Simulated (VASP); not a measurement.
# Band gap of MoSe2: cutoff, mesh and cell, part 2 of 2

How far does the LDA gap of MoSe2 depend on cutoff, mesh and cell? The starting structure is a measured crystal structure from the Crystallography Open Database. The atoms were first relaxed with LDA in that cell, in a run that isn't shown, and the relaxed structure is the one below.

VASP 6.6.1.

Results so far: reference 0.769 eV; cell and atoms relaxed by LDA 0.711 eV; no band path 0.862 eV.

The database entry behind the starting cell has ideal inner coordinates that were not refined, so it need not match the best structure at ambient conditions.

### Step 5. Bands with a cutoff of 500 eV

Level of this step: LDA; plane waves and PAW (Mo_sv, Se) (VASP).

Against step 2 the input has ENCUT = 500.

Contents of INCAR:

```
SYSTEM = MoSe2
PREC = Accurate
ENCUT = 500
EDIFF = 1E-06
NELM = 100
ISMEAR = 0
SIGMA = 0.03
LREAL = .FALSE.
ALGO = Normal
GGA = CA
NBANDS = 42
LASPH = .TRUE.
LORBIT = 11
LWAVE = .FALSE.
LCHARG = .FALSE.
KPAR = 8
```

Contents of POSCAR:

```
MoSe2
1.0
    3.2880000000      0.0000000000      0.0000000000
   -1.6440000000      2.8474915276      0.0000000000
    0.0000000000      0.0000000000     12.9000000000
Mo Se
2 4
Direct
    0.6666666667      0.3333333333      0.7500000000
    0.3333333333      0.6666666667      0.2500000000
    0.6666666667      0.3333333333      0.3778426354
    0.3333333333      0.6666666667      0.8778426354
    0.6666666667      0.3333333333      0.1221573646
    0.3333333333      0.6666666667      0.6221573646
```

Contents of KPOINTS:

```
Automatic mesh
0
Gamma
8 8 2
0 0 0
```

Contents of KPOINTS_OPT:

```
Line mode
8
Line-mode
Reciprocal
  0.00000000   0.00000000   0.00000000 GAMMA
  0.50000000   0.00000000   0.00000000 M

  0.50000000   0.00000000   0.00000000 M
  0.33333333   0.33333333   0.00000000 K

  0.33333333   0.33333333   0.00000000 K
  0.00000000   0.00000000   0.00000000 GAMMA

  0.00000000   0.00000000   0.00000000 GAMMA
  0.00000000   0.00000000   0.50000000 A

  0.00000000   0.00000000   0.50000000 A
  0.50000000   0.00000000   0.50000000 L

  0.50000000   0.00000000   0.50000000 L
  0.33333333   0.33333333   0.50000000 H

  0.33333333   0.33333333   0.50000000 H
  0.00000000   0.00000000   0.50000000 A

  0.50000000   0.00000000   0.50000000 L
  0.50000000   0.00000000   0.00000000 M

  0.33333333   0.33333333   0.00000000 K
  0.33333333   0.33333333   0.50000000 H
```

PAW data sets: Mo_sv and Se (LDA family, release 64).

Command:

```
> mpirun -np 8 vasp_std
```

The log of the run:

```text
[... set-up lines as in an earlier step ...]
 entering main loop
       N       E                     dE             d eps       ncg     rms          rms(c)
DAV:   1     0.426237039100E+03    0.42624E+03   -0.27103E+04  1832   0.112E+03
DAV:   2    -0.255934034688E+02   -0.45183E+03   -0.43192E+03  1944   0.313E+02
DAV:   3    -0.470687531812E+02   -0.21475E+02   -0.21097E+02  2034   0.626E+01
DAV:   4    -0.473306694076E+02   -0.26192E+00   -0.26154E+00  1936   0.698E+00
[...]
DAV:  13    -0.452436216816E+02    0.16108E-05   -0.37104E-05  1890   0.331E-02    0.245E-02
DAV:  14    -0.452436203054E+02    0.13763E-05   -0.49594E-06  1652   0.134E-02    0.193E-03
DAV:  15    -0.452436203507E+02   -0.45329E-07   -0.23254E-07   922   0.201E-03
   1 F= -.45243620E+02 E0= -.45243620E+02  d E =-.189336E-24
 Start KPOINTS_OPT (optional k-point list driver)
k-point batch [1-20\72]
       N       E                     dE             ncg
DAV:   1    -0.103222235653E+04   -0.30528E+05     1840
DAV:   2    -0.100859077978E+05   -0.90537E+04     1914
DAV:   3    -0.105031918740E+05   -0.41728E+03     2016
DAV:   4    -0.105082158647E+05   -0.50240E+01     1920
DAV:   5    -0.105082503208E+05   -0.34456E-01     1988
DAV:   6    -0.105082507549E+05   -0.43415E-03     1928
DAV:   7    -0.105082507629E+05   -0.79646E-05     1900
DAV:   8    -0.105082507631E+05   -0.21797E-06     1448
[...]
k-point batch [61-72\72]
       N       E                     dE             ncg
DAV:   1     0.783439350276E+04   -0.25021E+05     1104
DAV:   2     0.254797485219E+04   -0.52864E+04     1134
DAV:   3     0.230859378497E+04   -0.23938E+03     1192
DAV:   4     0.230597772182E+04   -0.26161E+01     1134
DAV:   5     0.230596086590E+04   -0.16856E-01     1154
DAV:   6     0.230596065739E+04   -0.20852E-03     1170
DAV:   7     0.230596065364E+04   -0.37455E-05     1086
DAV:   8     0.230596065353E+04   -0.11535E-06      802
```

Elapsed: 66 s, on 8 MPI ranks of AMD EPYC 7R43, shared host; peak memory 2.2 GiB.

Parts of OUTCAR (step 5):

```text
  Total       -1.9836711     -1.9836711     -0.5857563     -0.0000000      0.0000000     -0.0000000
  in kB      -26.3145711    -26.3145711     -7.7704033     -0.0000000      0.0000000     -0.0000000
  external PRESSURE =     -20.1331818 kB  Pullay stress =       0.0000000 kB

 POSITION                                       TOTAL-FORCE (eV/Angst)
 -----------------------------------------------------------------------------------
      1.64400      0.94916      9.67500         0.000000     -0.000000      0.000000
     -0.00000      1.89833      3.22500         0.000000      0.000000      0.000000
      1.64400      0.94916      4.87417        -0.000000      0.000000     -0.001287
     -0.00000      1.89833     11.32417        -0.000000     -0.000000     -0.001287
      1.64400      0.94916      1.57583         0.000000      0.000000      0.001287
     -0.00000      1.89833      8.02583         0.000000      0.000000      0.001287
 -----------------------------------------------------------------------------------
    total drift:                               -0.000000      0.000000     -0.000000

  FREE ENERGIE OF THE ION-ELECTRON SYSTEM (eV)
  ---------------------------------------------------
  free  energy   TOTEN  =       -45.2436203507 eV

  energy  without entropy=      -45.2436203507  energy(sigma->0) =      -45.24362035

[... 1 part as in an earlier step ...]

[... 2 further parts left out ...]
[key lines of the parts left out:]
E-fermi :   6.7046
```

With a cutoff of 500 eV the gap is 0.769 eV, +0.000 eV from the reference.

### Step 6. Bands with a 10×10×4 mesh

Against step 2 the input has a 10×10×4 mesh.

Changes to INCAR since step 5:

```diff
@@ -2,3 +2,3 @@
 PREC = Accurate
-ENCUT = 500
+ENCUT = 350
 EDIFF = 1E-06
```

POSCAR is that of step 5.

Contents of KPOINTS:

```
Automatic mesh
0
Gamma
10 10 4
0 0 0
```

KPOINTS_OPT is that of step 5.

Command:

```
> mpirun -np 8 vasp_std
```

The log of the run:

```text
[... set-up lines as in an earlier step ...]
 entering main loop
       N       E                     dE             d eps       ncg     rms          rms(c)
DAV:   1     0.339570003806E+03    0.33957E+03   -0.22798E+04  3968   0.850E+02
DAV:   2    -0.307817585873E+02   -0.37035E+03   -0.35410E+03  4116   0.273E+02
DAV:   3    -0.471504278064E+02   -0.16369E+02   -0.16134E+02  4254   0.530E+01
DAV:   4    -0.473222705439E+02   -0.17184E+00   -0.17168E+00  4118   0.559E+00
[...]
DAV:  12    -0.452396822952E+02    0.25742E-05   -0.43651E-05  3970   0.246E-02    0.317E-02
DAV:  13    -0.452396807099E+02    0.15853E-05   -0.38372E-05  3884   0.337E-02    0.237E-02
DAV:  14    -0.452396798008E+02    0.90905E-06   -0.46314E-06  3520   0.128E-02
   1 F= -.45239680E+02 E0= -.45239680E+02  d E =-.619855E-42
 Start KPOINTS_OPT (optional k-point list driver)
k-point batch [1-42\72]
       N       E                     dE             ncg
DAV:   1    -0.539927682513E+04   -0.40212E+05     4056
DAV:   2    -0.211773679260E+05   -0.15778E+05     4214
DAV:   3    -0.218442769898E+05   -0.66691E+03     4182
DAV:   4    -0.218513989856E+05   -0.71220E+01     4064
DAV:   5    -0.218514526986E+05   -0.53713E-01     4166
DAV:   6    -0.218514534146E+05   -0.71597E-03     4204
DAV:   7    -0.218514534268E+05   -0.12242E-04     3854
DAV:   8    -0.218514534271E+05   -0.33899E-06     2932
k-point batch [43-72\72]
       N       E                     dE             ncg
DAV:   1     0.465536787648E+04   -0.48186E+05     2912
DAV:   2    -0.622880138471E+04   -0.10884E+05     2932
DAV:   3    -0.670313769431E+04   -0.47434E+03     2994
DAV:   4    -0.670804158221E+04   -0.49039E+01     2868
DAV:   5    -0.670807432863E+04   -0.32746E-01     2888
DAV:   6    -0.670807472719E+04   -0.39856E-03     2908
DAV:   7    -0.670807473372E+04   -0.65283E-05     2528
DAV:   8    -0.670807473395E+04   -0.23758E-06     2116
```

The job ended after 48 s (8 MPI ranks; peak memory 1.9 GiB).

Parts of OUTCAR (step 6):

```text
  Total       -2.2641130     -2.2641130     -0.8653313     -0.0000000     -0.0000000      0.0000000
  in kB      -30.0347979    -30.0347979    -11.4791317     -0.0000000     -0.0000000      0.0000000
  external PRESSURE =     -23.8495759 kB  Pullay stress =       0.0000000 kB

 POSITION                                       TOTAL-FORCE (eV/Angst)
 -----------------------------------------------------------------------------------
      1.64400      0.94916      9.67500        -0.000000      0.000000      0.000000
     -0.00000      1.89833      3.22500         0.000000      0.000000      0.000000
      1.64400      0.94916      4.87417        -0.000000      0.000000     -0.000319
     -0.00000      1.89833     11.32417        -0.000000     -0.000000     -0.000319
      1.64400      0.94916      1.57583         0.000000      0.000000      0.000319
     -0.00000      1.89833      8.02583        -0.000000     -0.000000      0.000319
 -----------------------------------------------------------------------------------
    total drift:                               -0.000000      0.000000     -0.000000

  FREE ENERGIE OF THE ION-ELECTRON SYSTEM (eV)
  ---------------------------------------------------
  free  energy   TOTEN  =       -45.2396798008 eV

  energy  without entropy=      -45.2396798008  energy(sigma->0) =      -45.23967980

[... 1 part as in an earlier step ...]

[... 2 further parts left out ...]
[key lines of the parts left out:]
E-fermi :   6.7782
```

With a 10×10×4 mesh the gap is 0.769 eV, +0.000 eV from the reference.

### Step 7. Comparison

```
                          run  gap (eV)  change (eV)  core minutes
                    reference     0.769            -          3.47
cell and atoms relaxed by LDA     0.711       -0.058          5.33
                 no band path     0.862        0.093           2.0
           a cutoff of 500 eV     0.769          0.0           8.8
               a 10×10×4 mesh     0.769          0.0           6.4
```

Core minutes are wall time times ranks of the run shown, on a shared host.

### Step 8. What came out

| Item | Value |
| --- | --- |
| reference gap | 0.769 eV |
| gap with cell and atoms relaxed by LDA | 0.711 eV |
| gap with no band path | 0.862 eV |
| gap with a cutoff of 500 eV | 0.769 eV |
| gap with a 10×10×4 mesh | 0.769 eV |

What this shows: Among the runs that read a gap along the path, the one with cell and atoms relaxed by LDA moves it most, by -0.058 eV. On finer settings it changes by +0.000 eV with a cutoff of 500 eV and +0.000 eV with a 10×10×4 mesh. Read on the mesh alone, without a band path, the gap comes out +0.093 eV from the reference: such a gap is an upper bound, and here at least one band edge lies off the mesh points. The functional's own error isn't tested here. Further runs on this material are not shown.

[Lines on the potential files, build, host, timing and source positions are cut from VASP's logs without a mark.]

[Logs are printed without paths, hosts, clocks, repeated set-up lines and the standing remarks that a program may print on its own settings, such as how far it seeks lower states.]

[Hosts, paths, dates, database ids (printed as entryN), source tags and the programs' standing remarks are cut or masked in the printed files.]
